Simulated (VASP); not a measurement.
# CsCa2Ta3O10 (P4/mmm) in VASP: electric field gradients with r2SCAN

Aim: the electric field gradients of CsCa2Ta3O10 with r2SCAN.

Everything below comes from runs of VASP 6.6.1. Logs are shortened: lines on timing, memory, paths and dates and some standing lists are left out, and cuts for length are marked.

## Step 1: The cell of the first run

The structure is tetragonal, space group P4/mmm (No. 123). The conventional cell has a = 3.951 Å, b = 3.951 Å, c = 15.514 Å, α = 90.00°, β = 90.00°, γ = 90.00°. Within 4.5 Å of Cs (site symmetry 4/mmm) lie 16 O at 3.26 to 4.37 Å and 4 Cs at 3.95 Å and 8 Ta at 4.47 Å. Ca (site symmetry 4mm) has 12 O at 2.52 to 3.03 Å and 8 Ta at 3.42 to 3.62 Å within 3.7 Å. Ta (site symmetry 4/mmm) has 6 O at 1.97 to 1.98 Å within 2.6 Å. Ta (site symmetry 4mm) has 6 O at 1.80 to 2.30 Å within 2.4 Å. Within 2.4 Å of O (site symmetry 4mm) lie 1 Ta at 1.80 Å. O (site symmetry 2mm) has 2 Ta at 2.02 Å and 2 Ca at 2.52 Å and 6 O at 2.73 to 2.79 Å within 2.8 Å. O (site symmetry mmm) has 2 Ta at 1.98 Å within 2.6 Å. O (site symmetry 4mm) has 2 Ta at 1.97 to 2.30 Å within 2.6 Å.

## Step 2: Electric field gradients, r2SCAN

The input, POSCAR:

```
CsCa2Ta3O10
1.0
    3.9506340000      0.0000000000      0.0000000000
    0.0000000000      3.9506340000      0.0000000000
    0.0000000000      0.0000000000     15.5135520000
Cs Ca Ta O
1 2 3 10
Direct
    0.5000000000      0.5000000000      0.5000000000
    0.5000000000      0.5000000000      0.8518930000
    0.5000000000      0.5000000000      0.1481070000
    0.0000000000      0.0000000000      0.0000000000
    0.0000000000      0.0000000000      0.2754380000
    0.0000000000      0.0000000000      0.7245620000
    0.0000000000      0.0000000000      0.6086350000
    0.0000000000      0.0000000000      0.3913650000
    0.5000000000      0.0000000000      0.7512480000
    0.0000000000      0.5000000000      0.7512480000
    0.5000000000      0.0000000000      0.2487520000
    0.0000000000      0.5000000000      0.2487520000
    0.0000000000      0.5000000000      0.0000000000
    0.5000000000      0.0000000000      0.0000000000
    0.0000000000      0.0000000000      0.1269580000
    0.0000000000      0.0000000000      0.8730420000
```

The input, INCAR.step1:

```
SYSTEM = CsCa2Ta3O10
ALGO = Normal
EDIFF = 1E-4
ENCUT = 520
GGA = PE
ISMEAR = -1
LASPH = .True.
LCHARG = .False.
LREAL = Auto
LWAVE = .True.
NBANDS = 75
NELM = 100
PREC = Accurate
SIGMA = 0.02
```

The input, INCAR.step2:

```
SYSTEM = CsCa2Ta3O10
ALGO = Normal
EDIFF = 1E-8
ENCUT = 520
ISIF = 2
ISMEAR = -1
ISTART = 1
LASPH = .True.
LCHARG = .False.
LEFG = .True.
LMIXTAU = .True.
LREAL = Auto
LWAVE = .False.
METAGGA = R2SCAN
NBANDS = 75
NELM = 100
PREC = Accurate
SIGMA = 0.02
```

The input, KPOINTS:

```
k-points
0
Gamma
  5 5 2
  0 0 0
```

Potentials or basis: VASP PAW PBE potentials, release 64 (Cs_sv, Ca_sv, Ta_pv, O).

Started as:

```console
> cat potpaw_PBE.64/Cs_sv/POTCAR potpaw_PBE.64/Ca_sv/POTCAR potpaw_PBE.64/Ta_pv/POTCAR potpaw_PBE.64/O/POTCAR > POTCAR
> cp INCAR.step1 INCAR
> mpirun -np 1 vasp_std > vasp.out
> cp INCAR.step2 INCAR
> mpirun -np 1 vasp_std > vasp.out
```

OUTCAR:

```text
SYSTEM = CsCa2Ta3O10
   EDIFF = 1E-8
   ENCUT = 520
   ISIF = 2
   ISMEAR = -1
   ISTART = 1
   LASPH = .True.
   LREAL = Auto
   METAGGA = R2SCAN
   NELM = 100
   PREC = Accurate

 ion  position               nearest neighbor table
   1  0.500  0.500  0.500-
   2  0.500  0.500  0.852-   9 2.52  10 2.52   9 2.52  10 2.52
   3  0.500  0.500  0.148-  11 2.52  12 2.52  11 2.52  12 2.52
   4  0.000  0.000  0.000-  15 1.97  16 1.97  13 1.98  14 1.98  13 1.98  14 1.98
   5  0.000  0.000  0.275-   8 1.80  11 2.02  12 2.02  12 2.02  11 2.02  15 2.30
   6  0.000  0.000  0.725-   7 1.80   9 2.02  10 2.02  10 2.02   9 2.02  16 2.30
   7  0.000  0.000  0.609-   6 1.80
   8  0.000  0.000  0.391-   5 1.80
   9  0.500  0.000  0.751-   6 2.02   6 2.02   2 2.52   2 2.52
  10  0.000  0.500  0.751-   6 2.02   6 2.02   2 2.52   2 2.52
  11  0.500  0.000  0.249-   5 2.02   5 2.02   3 2.52   3 2.52
  12  0.000  0.500  0.249-   5 2.02   5 2.02   3 2.52   3 2.52
  13  0.000  0.500  0.000-   4 1.98   4 1.98
  14  0.500  0.000  0.000-   4 1.98   4 1.98
  15  0.000  0.000  0.127-   4 1.97   5 2.30
  16  0.000  0.000  0.873-   4 1.97   6 2.30

  LATTYP: Found a simple tetragonal cell.
 ALAT       =     3.9506340000
 C/A-ratio  =     3.9268512345

  Lattice vectors:

 A1 = (   3.9506340000,   0.0000000000,   0.0000000000)
 A2 = (   0.0000000000,   3.9506340000,   0.0000000000)
 A3 = (   0.0000000000,   0.0000000000,  15.5135520000)

Analysis of symmetry for initial positions (statically):
=====================================================================
 Subroutine PRICEL returns:
 Original cell was already a primitive cell.

 Routine SETGRP: Setting up the symmetry group for a
 simple tetragonal supercell.

 Subroutine GETGRP returns: Found 16 space group operations
 (whereof 16 operations were pure point group operations)
 out of a pool of 16 trial point group operations.

The static configuration has the point symmetry D_4h.

Analysis of symmetry for dynamics (positions and initial velocities):
=====================================================================
 Subroutine PRICEL returns:
 Original cell was already a primitive cell.

 Routine SETGRP: Setting up the symmetry group for a
 simple tetragonal supercell.

 Subroutine GETGRP returns: Found 16 space group operations
 (whereof 16 operations were pure point group operations)
 out of a pool of 16 trial point group operations.

The dynamic configuration has the point symmetry D_4h.

 Subroutine INISYM returns: Found 16 space group operations
 (whereof 16 operations are pure point group operations),
 and found     1 'primitive' translations

----------------------------------------------------------------------------------------

                                     Primitive cell

  volume of cell :     242.1279

  direct lattice vectors                    reciprocal lattice vectors
     3.950634000  0.000000000  0.000000000     0.253123929  0.000000000  0.000000000
     0.000000000  3.950634000  0.000000000     0.000000000  0.253123929  0.000000000
     0.000000000  0.000000000 15.513552000     0.000000000  0.000000000  0.064459770

  length of vectors
     3.950634000  3.950634000 15.513552000     0.253123929  0.253123929  0.064459770

  position of ions in fractional coordinates (direct lattice)
     0.500000000  0.500000000  0.500000000
     0.500000000  0.500000000  0.851893000
     0.500000000  0.500000000  0.148107000
     0.000000000  0.000000000  0.000000000
     0.000000000  0.000000000  0.275438000
     0.000000000  0.000000000  0.724562000
[... 8 lines left out ...]
     0.000000000  0.000000000  0.126958000
     0.000000000  0.000000000  0.873042000

  ion indices of the primitive-cell ions
   primitive index   ion index
                 1           1
                 2           2
                 3           3
                 4           4
                 5           5
                 6           6
[... 8 lines left out ...]
                15          15
                16          16

[... 65 lines left out ...]
   ISYM   =      2    0-nonsym 1-usesym 2-fastsym
   POTIM  = 0.5000    time-step for ionic-motion
   TEBEG  =    0.0;   TEEND  =   0.0 temperature during run
   PSTRESS=    0.0 pullay stress
   NELECT =     122.0000    total number of electrons
   NUPDOWN=      -1.0000    fix difference up-down
   EMIN   =  10.00;   EMAX   =-10.00  energy-range for DOS
   EFERMI =   0.00;   METHOD = LEGACY
   ISMEAR =    -1;   SIGMA  =   0.02  broadening in eV -4-tet -1-fermi 0-gaus
   EFERMI_NEDOS =   21; number of points for ismear=-14 and -15
   IALGO  =     38    algorithm
   IMIX   =      4    mixing-type and parameters
     AMIX     =   0.40;   BMIX     =  1.00
     AMIX_MAG =   1.60;   BMIX_MAG =  1.00
  volume/ion in A,a.u.               =      15.13       102.12
  Fermi-wavevector in a.u.,A,eV,Ry     =   1.302706  2.461758 23.089679  1.697044
  Thomas-Fermi vector in A             =   2.433757
   LORBIT       =      0    0 simple, 1 ext, 2 COOP (PROOUT), +10 PAW based schemes
   METAGGA = R2SCAN    functional components
   LHFCALC =     F    Hartree Fock is set to
   AEXX    =    0.0000 exact exchange contribution
   IVDW    =     0    specifies the selected vdW correction
   LEPSILON=     F    determine dielectric tensor
   LRPA    =     F    only Hartree local field effects (RPA)
 non-spin polarized calculation
  energy-cutoff  :      520.00
  volume of cell :      242.13
 maximum number of plane-waves:      6594
 NGX is ok and might be reduce to    30
   NGX = 15   NGY = 15   NGZ = 57

 number of electron     121.9999972 magnetization

 Free energy of the ion-electron system (eV)
  ---------------------------------------------------
  ext. energy  EPLUGINS =         0.00000000
  ---------------------------------------------------
  free energy    TOTEN  =      -294.91266026 eV

  energy without entropy =     -294.91266026  energy(sigma->0) =     -294.91266026

 E-fermi :   1.6817     XC(G=0): -10.6116

 val. band max:        1.0934119608   @ k =   0.4000   0.4000   0.5000
 cond. band min:       3.7747959213   @ k =   0.0000   0.0000   0.5000
 fundamental gap:      2.6813839605
 Fermi energy:         1.6817180206

 k-point     1 :       0.0000    0.0000    0.0000
  band No.  band energies     occupation
      1     -39.4505      2.00000
      2     -39.4503      2.00000
      3     -34.0163      2.00000
      4     -34.0163      2.00000
      5     -33.9418      2.00000
      6     -33.8778      2.00000
[... 901 lines left out ...]
     72       7.9915      0.00000
     73       8.1723      0.00000
 [bands above 73 left out]

------------------------ aborting loop because EDIFF is reached ----------------------------------------

  FORCE on cell =-STRESS in cart. coord.  units (eV):
  Direction    XX          YY          ZZ          XY          YZ          ZX
  --------------------------------------------------------------------------------------
  -------------------------------------------------------------------------------------
  Total       -5.7398064     -5.7398064     -6.6779151      0.0000000      0.0000000     -0.0000000
  in kB      -37.9807020    -37.9807020    -44.1882329      0.0000000      0.0000000     -0.0000000
  external PRESSURE =     -40.0498789 kB  Pullay stress =       0.0000000 kB

 VOLUME and BASIS-vectors are now :
 -----------------------------------------------------------------------------
  energy-cutoff  :      520.00
  volume of cell :      242.13
      direct lattice vectors                 reciprocal lattice vectors
     3.950634000  0.000000000  0.000000000     0.253123929  0.000000000  0.000000000
     0.000000000  3.950634000  0.000000000     0.000000000  0.253123929  0.000000000
     0.000000000  0.000000000 15.513552000     0.000000000  0.000000000  0.064459770

 POSITION                                       TOTAL-FORCE (eV/Angst)
 -----------------------------------------------------------------------------------
      1.97532      1.97532      7.75678        -0.000000      0.000000      0.000000
      1.97532      1.97532     13.21589        -0.000000      0.000000     -0.023434
      1.97532      1.97532      2.29767         0.000000     -0.000000      0.023434
      0.00000      0.00000      0.00000        -0.000000      0.000000      0.000000
      0.00000      0.00000      4.27302         0.000000      0.000000      0.402588
      0.00000      0.00000     11.24053        -0.000000     -0.000000     -0.402588
[... 8 lines left out ...]
      0.00000      0.00000      1.96957        -0.000000      0.000000     -0.226522
      0.00000      0.00000     13.54398         0.000000      0.000000      0.226522
 -----------------------------------------------------------------------------------
    total drift:                                0.000000      0.000000      0.000000

  FREE ENERGIE OF THE ION-ELECTRON SYSTEM (eV)
  ---------------------------------------------------
  free  energy   TOTEN  =      -294.9126602568 eV

  energy  without entropy=     -294.9126602568  energy(sigma->0) =     -294.91266026

 Electric field gradients (V/A^2)
---------------------------------------------------------------------
 ion       V_xx      V_yy      V_zz      V_xy      V_xz      V_yz
---------------------------------------------------------------------
   1      -7.464    -7.464    14.927     0.000    -0.000     0.000
   2      -4.986    -4.986     9.973     0.000    -0.000     0.000
   3      -4.986    -4.986     9.973    -0.000     0.000     0.000
   4      42.142    42.142   -84.284    -0.000    -0.000    -0.000
   5      17.162    17.162   -34.324    -0.000     0.000     0.000
   6      17.162    17.162   -34.324     0.000    -0.000     0.000
[... 8 lines left out ...]
  15       0.597     0.597    -1.194    -0.000     0.000     0.000
  16       0.597     0.597    -1.194    -0.000     0.000    -0.000
---------------------------------------------------------------------

 Electric field gradients after diagonalization (V/A^2)
 (convention: |V_zz| > |V_xx| > |V_yy|)
----------------------------------------------------------------------
 ion       V_xx      V_yy      V_zz     asymmetry (V_yy - V_xx)/ V_zz
----------------------------------------------------------------------
   1      -7.464    -7.464    14.927       0.000
   2      -4.986    -4.986     9.973       0.000
   3      -4.986    -4.986     9.973       0.000
   4      42.142    42.142   -84.284       0.000
   5      17.162    17.162   -34.324       0.000
   6      17.162    17.162   -34.324       0.000
[... 8 lines left out ...]
  15       0.597     0.597    -1.194       0.000
  16       0.597     0.597    -1.194       0.000
----------------------------------------------------------------------

           NMR quadrupolar parameters

 Cq : quadrupolar parameter    Cq=e*Q*V_zz/h
 eta: asymmetry parameters     (V_yy - V_xx)/ V_zz
 Q  : nuclear electric quadrupole moment in mb (millibarn)
----------------------------------------------------------------------
 ion       Cq(MHz)       eta       Q (mb)
----------------------------------------------------------------------
   1       0.036       0.000       1.000
   2       0.024       0.000       1.000
   3       0.024       0.000       1.000
   4      -0.204       0.000       1.000
   5      -0.083       0.000       1.000
   6      -0.083       0.000       1.000
[... 8 lines left out ...]
  15      -0.003       0.000       1.000
  16      -0.003       0.000       1.000
----------------------------------------------------------------------
```

Run time: 23 min. Hardware: 1 thread of Intel Xeon Platinum 8488C (Sapphire Rapids), shared host; peak memory 0.43 GiB.

What came out:

| Item | Value |
| --- | --- |
| Free energy | -294.9127 eV |
| Pressure | -4.0 GPa |
| Largest force | 0.632 eV/Å |
| Band gap on the k mesh | 2.68 eV (least direct gap 3.06 eV) |
| Largest electric field gradient by atom | Cs +14.9; Ca +10.0; Ta -84.3, -34.3 (each value once); O -41.3, +32.6, -11.5, -1.2 (each value once) V/Å² |

Forces in eV/Å, atoms in the order of the input:
```
Cs   0.000  0.000  0.000
Ca   0.000  0.000 -0.023
Ca   0.000  0.000  0.023
Ta   0.000  0.000  0.000
Ta   0.000  0.000  0.403
Ta   0.000  0.000 -0.403
O    0.000  0.000  0.632
O    0.000  0.000 -0.632
O    0.000  0.000  0.001
O    0.000  0.000  0.001
O    0.000  0.000 -0.001
O    0.000  0.000 -0.001
O    0.000  0.000  0.000
O    0.000  0.000  0.000
O    0.000  0.000 -0.227
O    0.000  0.000  0.227
```

Electric field gradients, principal values (V/Å²):
```
atom   least   middle  greatest (by size)
1 Cs  -7.464   -7.464              14.927
2 Ca  -4.986   -4.986               9.973
3 Ca  -4.986   -4.986               9.973
4 Ta  42.142   42.142             -84.284
5 Ta  17.162   17.162             -34.324
6 Ta  17.162   17.162             -34.324
 7 O  20.654   20.654             -41.308
 8 O  20.654   20.654             -41.308
 9 O  -0.141  -32.450              32.591
10 O  -0.141  -32.450              32.591
11 O  -0.141  -32.450              32.591
12 O  -0.141  -32.450              32.591
13 O   4.392    7.126             -11.518
14 O   4.392    7.126             -11.518
15 O   0.597    0.597              -1.194
16 O   0.597    0.597              -1.194
```

Caveat: the cell stands under tension; without QUAD_EFG the Cq values of the log hold for a quadrupole moment of 1 mb, not for the nuclei; the PAW data sets were made with another functional, which shifts forces and pressure a little; spin-orbit coupling is left out, which moves the levels of the heavy elements; an odd mesh through Γ misses points on the zone boundary, where band edges can lie.
